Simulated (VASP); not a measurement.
# LiZn (Fd-3m) in VASP: single point with PBEsol

Aim: the single point of LiZn with PBEsol.

Everything below comes from runs of VASP 6.6.1. Logs are shortened: lines on timing, memory, paths and dates and some standing lists are left out, and cuts for length are marked.

## Step 1: The cell of the first run

It takes space group Fd-3m (No. 227, cubic). The conventional cell has a = 6.234 Å, b = 6.234 Å, c = 6.234 Å, α = 90.00°, β = 90.00°, γ = 90.00°. Li (site symmetry -43m) has 10 Zn at 2.70 to 3.12 Å and 4 Li at 2.70 Å within 3.6 Å. Within 3.6 Å of Zn (site symmetry -43m) lie 4 Zn at 2.70 Å and 10 Li at 2.70 to 3.12 Å.

## Step 2: Single point, PBEsol

INCAR

```
PREC = Accurate ; ENCUT = 520
EDIFF = 1E-7 ; ISMEAR = -1
SIGMA = 0.1 ; LREAL = False
LASPH = True ; NELM = 60
ALGO = Normal ; ISIF = 2
LWAVE = False ; LCHARG = True
GGA = PS ; LELF = True
LVHAR = True ; NBANDS = 23
```

KPOINTS

```
Automatic mesh
0
Gamma
  7 7 7
```

POSCAR

```
LiZn
1.0
    0.0000000000      3.1170000000      3.1170000000
    3.1170000000      0.0000000000      3.1170000000
    3.1170000000      3.1170000000      0.0000000000
Li Zn
2 2
Direct
    0.0000000000      0.0000000000      0.0000000000
    0.2500000000      0.2500000000      0.2500000000
    0.5000000000      0.5000000000      0.5000000000
    0.7500000000      0.7500000000      0.7500000000
```

Potentials or basis: VASP PAW PBE potentials, release 64 (Li_sv, Zn).

Launch:

```sh
$ cat potpaw_PBE.64/Li_sv/POTCAR potpaw_PBE.64/Zn/POTCAR > POTCAR
$ mpirun -np 1 vasp_std > vasp.out
```

OUTCAR:

```text
PREC = Accurate
   ENCUT = 520
   EDIFF = 1E-7
   ISMEAR = -1
   LREAL = False
   LASPH = True
   NELM = 60
   ISIF = 2
   GGA = PS

 ion  position               nearest neighbor table
   1  0.000  0.000  0.000-   4 2.70   4 2.70   4 2.70   4 2.70
   2  0.250  0.250  0.250-   3 2.70   3 2.70   3 2.70   3 2.70
   3  0.500  0.500  0.500-   2 2.70   2 2.70   2 2.70   4 2.70   4 2.70   4 2.70   4 2.70   2 2.70

   4  0.750  0.750  0.750-   3 2.70   3 2.70   3 2.70   1 2.70   1 2.70   1 2.70   3 2.70   1 2.70

  LATTYP: Found a face centered cubic cell.
 ALAT       =     6.2340000000

  Lattice vectors:

 A1 = (   0.0000000000,   3.1170000000,   3.1170000000)
 A2 = (   3.1170000000,   0.0000000000,   3.1170000000)
 A3 = (   3.1170000000,   3.1170000000,   0.0000000000)

Analysis of symmetry for initial positions (statically):
=====================================================================
 Subroutine PRICEL returns:
 Original cell was already a primitive cell.

 Routine SETGRP: Setting up the symmetry group for a
 face centered cubic supercell.

 Subroutine GETGRP returns: Found 48 space group operations
 (whereof 24 operations were pure point group operations)
 out of a pool of 48 trial point group operations.

The static configuration has the point symmetry T_d .
 The point group associated with its full space group is O_h .

Analysis of symmetry for dynamics (positions and initial velocities):
=====================================================================
 Subroutine PRICEL returns:
 Original cell was already a primitive cell.

 Routine SETGRP: Setting up the symmetry group for a
 face centered cubic supercell.

 Subroutine GETGRP returns: Found 48 space group operations
 (whereof 24 operations were pure point group operations)
 out of a pool of 48 trial point group operations.

The dynamic configuration has the point symmetry T_d .
 The point group associated with its full space group is O_h .

 Subroutine INISYM returns: Found 48 space group operations
 (whereof 24 operations are pure point group operations),
 and found     1 'primitive' translations

----------------------------------------------------------------------------------------

                                     Primitive cell

  volume of cell :      60.5676

  direct lattice vectors                    reciprocal lattice vectors
     0.000000000  3.117000000  3.117000000    -0.160410651  0.160410651  0.160410651
     3.117000000  0.000000000  3.117000000     0.160410651 -0.160410651  0.160410651
     3.117000000  3.117000000  0.000000000     0.160410651  0.160410651 -0.160410651

  length of vectors
     4.408103674  4.408103674  4.408103674     0.277839398  0.277839398  0.277839398

  position of ions in fractional coordinates (direct lattice)
     0.000000000  0.000000000  0.000000000
     0.250000000  0.250000000  0.250000000
     0.500000000  0.500000000  0.500000000
     0.750000000  0.750000000  0.750000000

  ion indices of the primitive-cell ions
   primitive index   ion index
                 1           1
                 2           2
                 3           3
                 4           4

----------------------------------------------------------------------------------------

 KPOINTS: Automatic mesh

Automatic generation of k-mesh.
 Grid dimensions read from file:
 generate k-points for:    7    7    7

 Generating k-lattice:

  Cartesian coordinates                     Fractional coordinates (reciprocal lattice)
    -0.022915807  0.022915807  0.022915807     0.142857143  0.000000000  0.000000000
     0.022915807 -0.022915807  0.022915807     0.000000000  0.142857143  0.000000000
     0.022915807  0.022915807 -0.022915807     0.000000000  0.000000000  0.142857143

  Length of vectors
     0.039691343  0.039691343  0.039691343

  Shift w.r.t. Gamma in fractional coordinates (k-lattice)
     0.000000000  0.000000000  0.000000000

 Subroutine IBZKPT returns following result:
 ===========================================

 Found     20 irreducible k-points:

 Following reciprocal coordinates:
            Coordinates               Weight
  0.000000  0.000000  0.000000      1.000000
  0.142857  0.000000  0.000000      8.000000
  0.285714  0.000000  0.000000      8.000000
  0.428571  0.000000  0.000000      8.000000
  0.142857  0.142857  0.000000      6.000000
  0.285714  0.142857  0.000000     24.000000
[... 12 lines left out ...]
 -0.428571  0.428571  0.142857     24.000000
 -0.285714  0.428571  0.142857     24.000000
   k-points           NKPTS =     20   k-points in BZ     NKDIM =     20   number of bands    NBANDS=     23
   number of dos      NEDOS =    301   number of ions     NIONS =      4
   total plane-waves  NPLWV =  46656
   dimension x,y,z NGX =    36 NGY =   36 NGZ =   36
   dimension x,y,z NGXF=    72 NGYF=   72 NGZF=   72
   ions per type =               2   2
   NGX,Y,Z   is equivalent  to a cutoff of  13.58, 13.58, 13.58 a.u.
   NGXF,Y,Z  is equivalent  to a cutoff of  27.15, 27.15, 27.15 a.u.
 SYSTEM =  unknown system
   PREC   = accura    normal or accurate (medium, high low for compatibility)
   ISTART =      0    job   : 0-new  1-cont  2-samecut
   ICHARG =      2    charge: 1-file 2-atom 10-const
   ISPIN  =      1    spin polarized calculation?
   LNONCOLLINEAR =      F non collinear calculations
   LSORBIT =      F    spin-orbit coupling
   LASPH  =      T    aspherical Exc in radial PAW
   ENCUT  =  520.0 eV  38.22 Ry    6.18 a.u.   8.20  8.20  8.20*2*pi/ulx,y,z
   NELM   =     60;   NELMIN=  2; NELMDL= -5     # of ELM steps
   EDIFF  = 0.1E-06   stopping-criterion for ELM
   LREAL  =      F    real-space projection
   EDIFFG = 0.1E-05   stopping-criterion for IOM
   NSW    =      0    number of steps for IOM
   IBRION =     -1    ionic relax: 0-MD 1-quasi-New 2-CG
   NFREE  =      0    steps in history (QN), initial steepest desc. (CG)
   ISIF   =      2    stress and relaxation
   ISYM   =      2    0-nonsym 1-usesym 2-fastsym
   POTIM  = 0.5000    time-step for ionic-motion
   TEBEG  =    0.0;   TEEND  =   0.0 temperature during run
   PSTRESS=    0.0 pullay stress
   NELECT =      30.0000    total number of electrons
   NUPDOWN=      -1.0000    fix difference up-down
   EMIN   =  10.00;   EMAX   =-10.00  energy-range for DOS
   EFERMI =   0.00;   METHOD = LEGACY
   ISMEAR =    -1;   SIGMA  =   0.10  broadening in eV -4-tet -1-fermi 0-gaus
   EFERMI_NEDOS =   21; number of points for ismear=-14 and -15
   IALGO  =     38    algorithm
   IMIX   =      4    mixing-type and parameters
     AMIX     =   0.40;   BMIX     =  1.00
     AMIX_MAG =   1.60;   BMIX_MAG =  1.00
  volume/ion in A,a.u.               =      15.14       102.18
  Fermi-wavevector in a.u.,A,eV,Ry     =   1.295294  2.447751 22.827682  1.677787
  Thomas-Fermi vector in A             =   2.426823
   LORBIT       =      0    0 simple, 1 ext, 2 COOP (PROOUT), +10 PAW based schemes
   GGA     = PS    functional components
   LHFCALC =     F    Hartree Fock is set to
   AEXX    =    0.0000 exact exchange contribution
   IVDW    =     0    specifies the selected vdW correction
   LEPSILON=     F    determine dielectric tensor
   LRPA    =     F    only Hartree local field effects (RPA)
 non-spin polarized calculation
  energy-cutoff  :      520.00
  volume of cell :       60.57
 maximum number of plane-waves:      1647
 NGX is ok and might be reduce to    36
   NGX = 17   NGY = 17   NGZ = 17

 number of electron      30.0000023 magnetization

 Free energy of the ion-electron system (eV)
  ---------------------------------------------------
  ext. energy  EPLUGINS =         0.00000000
  ---------------------------------------------------
  free energy    TOTEN  =        -7.86655367 eV

  energy without entropy =       -7.80691174  energy(sigma->0) =       -7.83673271

 E-fermi :   1.8137     XC(G=0):  -9.7946

 val. band max:        1.8004469433   @ k =   0.2857   0.2857   0.0000
 cond. band min:       1.8591215190   @ k =  -0.4286   0.1429   0.0000
 fundamental gap:      0.0586745757
 Fermi energy:         1.8137188547

 k-point     1 :       0.0000    0.0000    0.0000
  band No.  band energies     occupation
      1     -43.5065      2.00000
      2     -43.4564      2.00000
      3      -5.6747      2.00000
      4      -5.3746      2.00000
      5      -5.3746      2.00000
      6      -5.3746      2.00000
[... 15 lines left out ...]
     22       7.8786      0.00000
     23       7.8786      0.00000

 k-point     2 :       0.1429    0.0000    0.0000
  band No.  band energies     occupation
      1     -43.5046      2.00000
      2     -43.4581      2.00000
      3      -5.5194      2.00000
      4      -5.4102      2.00000
      5      -5.4102      2.00000
      6      -5.3661      2.00000
[... 15 lines left out ...]
     22       7.9589      0.00000
     23       8.7354      0.00000

 k-point     3 :       0.2857    0.0000    0.0000
  band No.  band energies     occupation
      1     -43.4998      2.00000
      2     -43.4629      2.00000
      3      -5.4183      2.00000
      4      -5.4183      2.00000
      5      -5.3696      2.00000
      6      -5.2855      2.00000
[... 15 lines left out ...]
     22       8.6347      0.00000
     23      10.5176      0.00000
[... 391 lines left out ...]
 k-point    19 :      -0.4286    0.4286    0.1429
  band No.  band energies     occupation
      1     -43.4862      2.00000
      2     -43.4762      2.00000
      3      -5.4582      2.00000
      4      -5.4341      2.00000
      5      -5.3323      2.00000
      6      -5.2849      2.00000
[... 15 lines left out ...]
     22      12.5866      0.00000
     23      12.8691      0.00000

 k-point    20 :      -0.2857    0.4286    0.1429
  band No.  band energies     occupation
      1     -43.4846      2.00000
      2     -43.4777      2.00000
      3      -5.4638      2.00000
      4      -5.4466      2.00000
      5      -5.3151      2.00000
      6      -5.2513      2.00000
[... 15 lines left out ...]
     22      11.8877      0.00000
     23      12.1030      0.00000

------------------------ aborting loop because EDIFF is reached ----------------------------------------

  FORCE on cell =-STRESS in cart. coord.  units (eV):
  Direction    XX          YY          ZZ          XY          YZ          ZX
  --------------------------------------------------------------------------------------
  -------------------------------------------------------------------------------------
  Total       -1.2568448     -1.2568448     -1.2568448      0.0000000      0.0000000      0.0000000
  in kB      -33.2469510    -33.2469510    -33.2469510      0.0000000      0.0000000      0.0000000
  external PRESSURE =     -33.2469510 kB  Pullay stress =       0.0000000 kB

 VOLUME and BASIS-vectors are now :
 -----------------------------------------------------------------------------
  energy-cutoff  :      520.00
  volume of cell :       60.57
      direct lattice vectors                 reciprocal lattice vectors
     0.000000000  3.117000000  3.117000000    -0.160410651  0.160410651  0.160410651
     3.117000000  0.000000000  3.117000000     0.160410651 -0.160410651  0.160410651
     3.117000000  3.117000000  0.000000000     0.160410651  0.160410651 -0.160410651

 POSITION                                       TOTAL-FORCE (eV/Angst)
 -----------------------------------------------------------------------------------
      0.00000      0.00000      0.00000        -0.000000     -0.000000     -0.000000
      1.55850      1.55850      1.55850        -0.000000      0.000000      0.000000
      3.11700      3.11700      3.11700        -0.000000     -0.000000     -0.000000
      4.67550      4.67550      4.67550         0.000000      0.000000      0.000000
 -----------------------------------------------------------------------------------
    total drift:                                0.000000      0.000000      0.000000

  FREE ENERGIE OF THE ION-ELECTRON SYSTEM (eV)
  ---------------------------------------------------
  free  energy   TOTEN  =        -7.8665536691 eV

  energy  without entropy=       -7.8069117418  energy(sigma->0) =       -7.83673271
```

Wall time 78 s (1 thread of Intel Xeon 8259CL, shared host); peak memory 0.21 GiB.

What came out:

* Free energy: -7.8666 eV
* Band gap on the k mesh: zero (bands 15 and 16 overlap by 4.35 eV)

Caveat: the cutoff is under 1.25 times the usual one of these potentials, so pressure, stress and relaxed cells hold a basis-set (Pulay) error; the PAW data sets were made with another functional, which shifts forces and pressure a little.
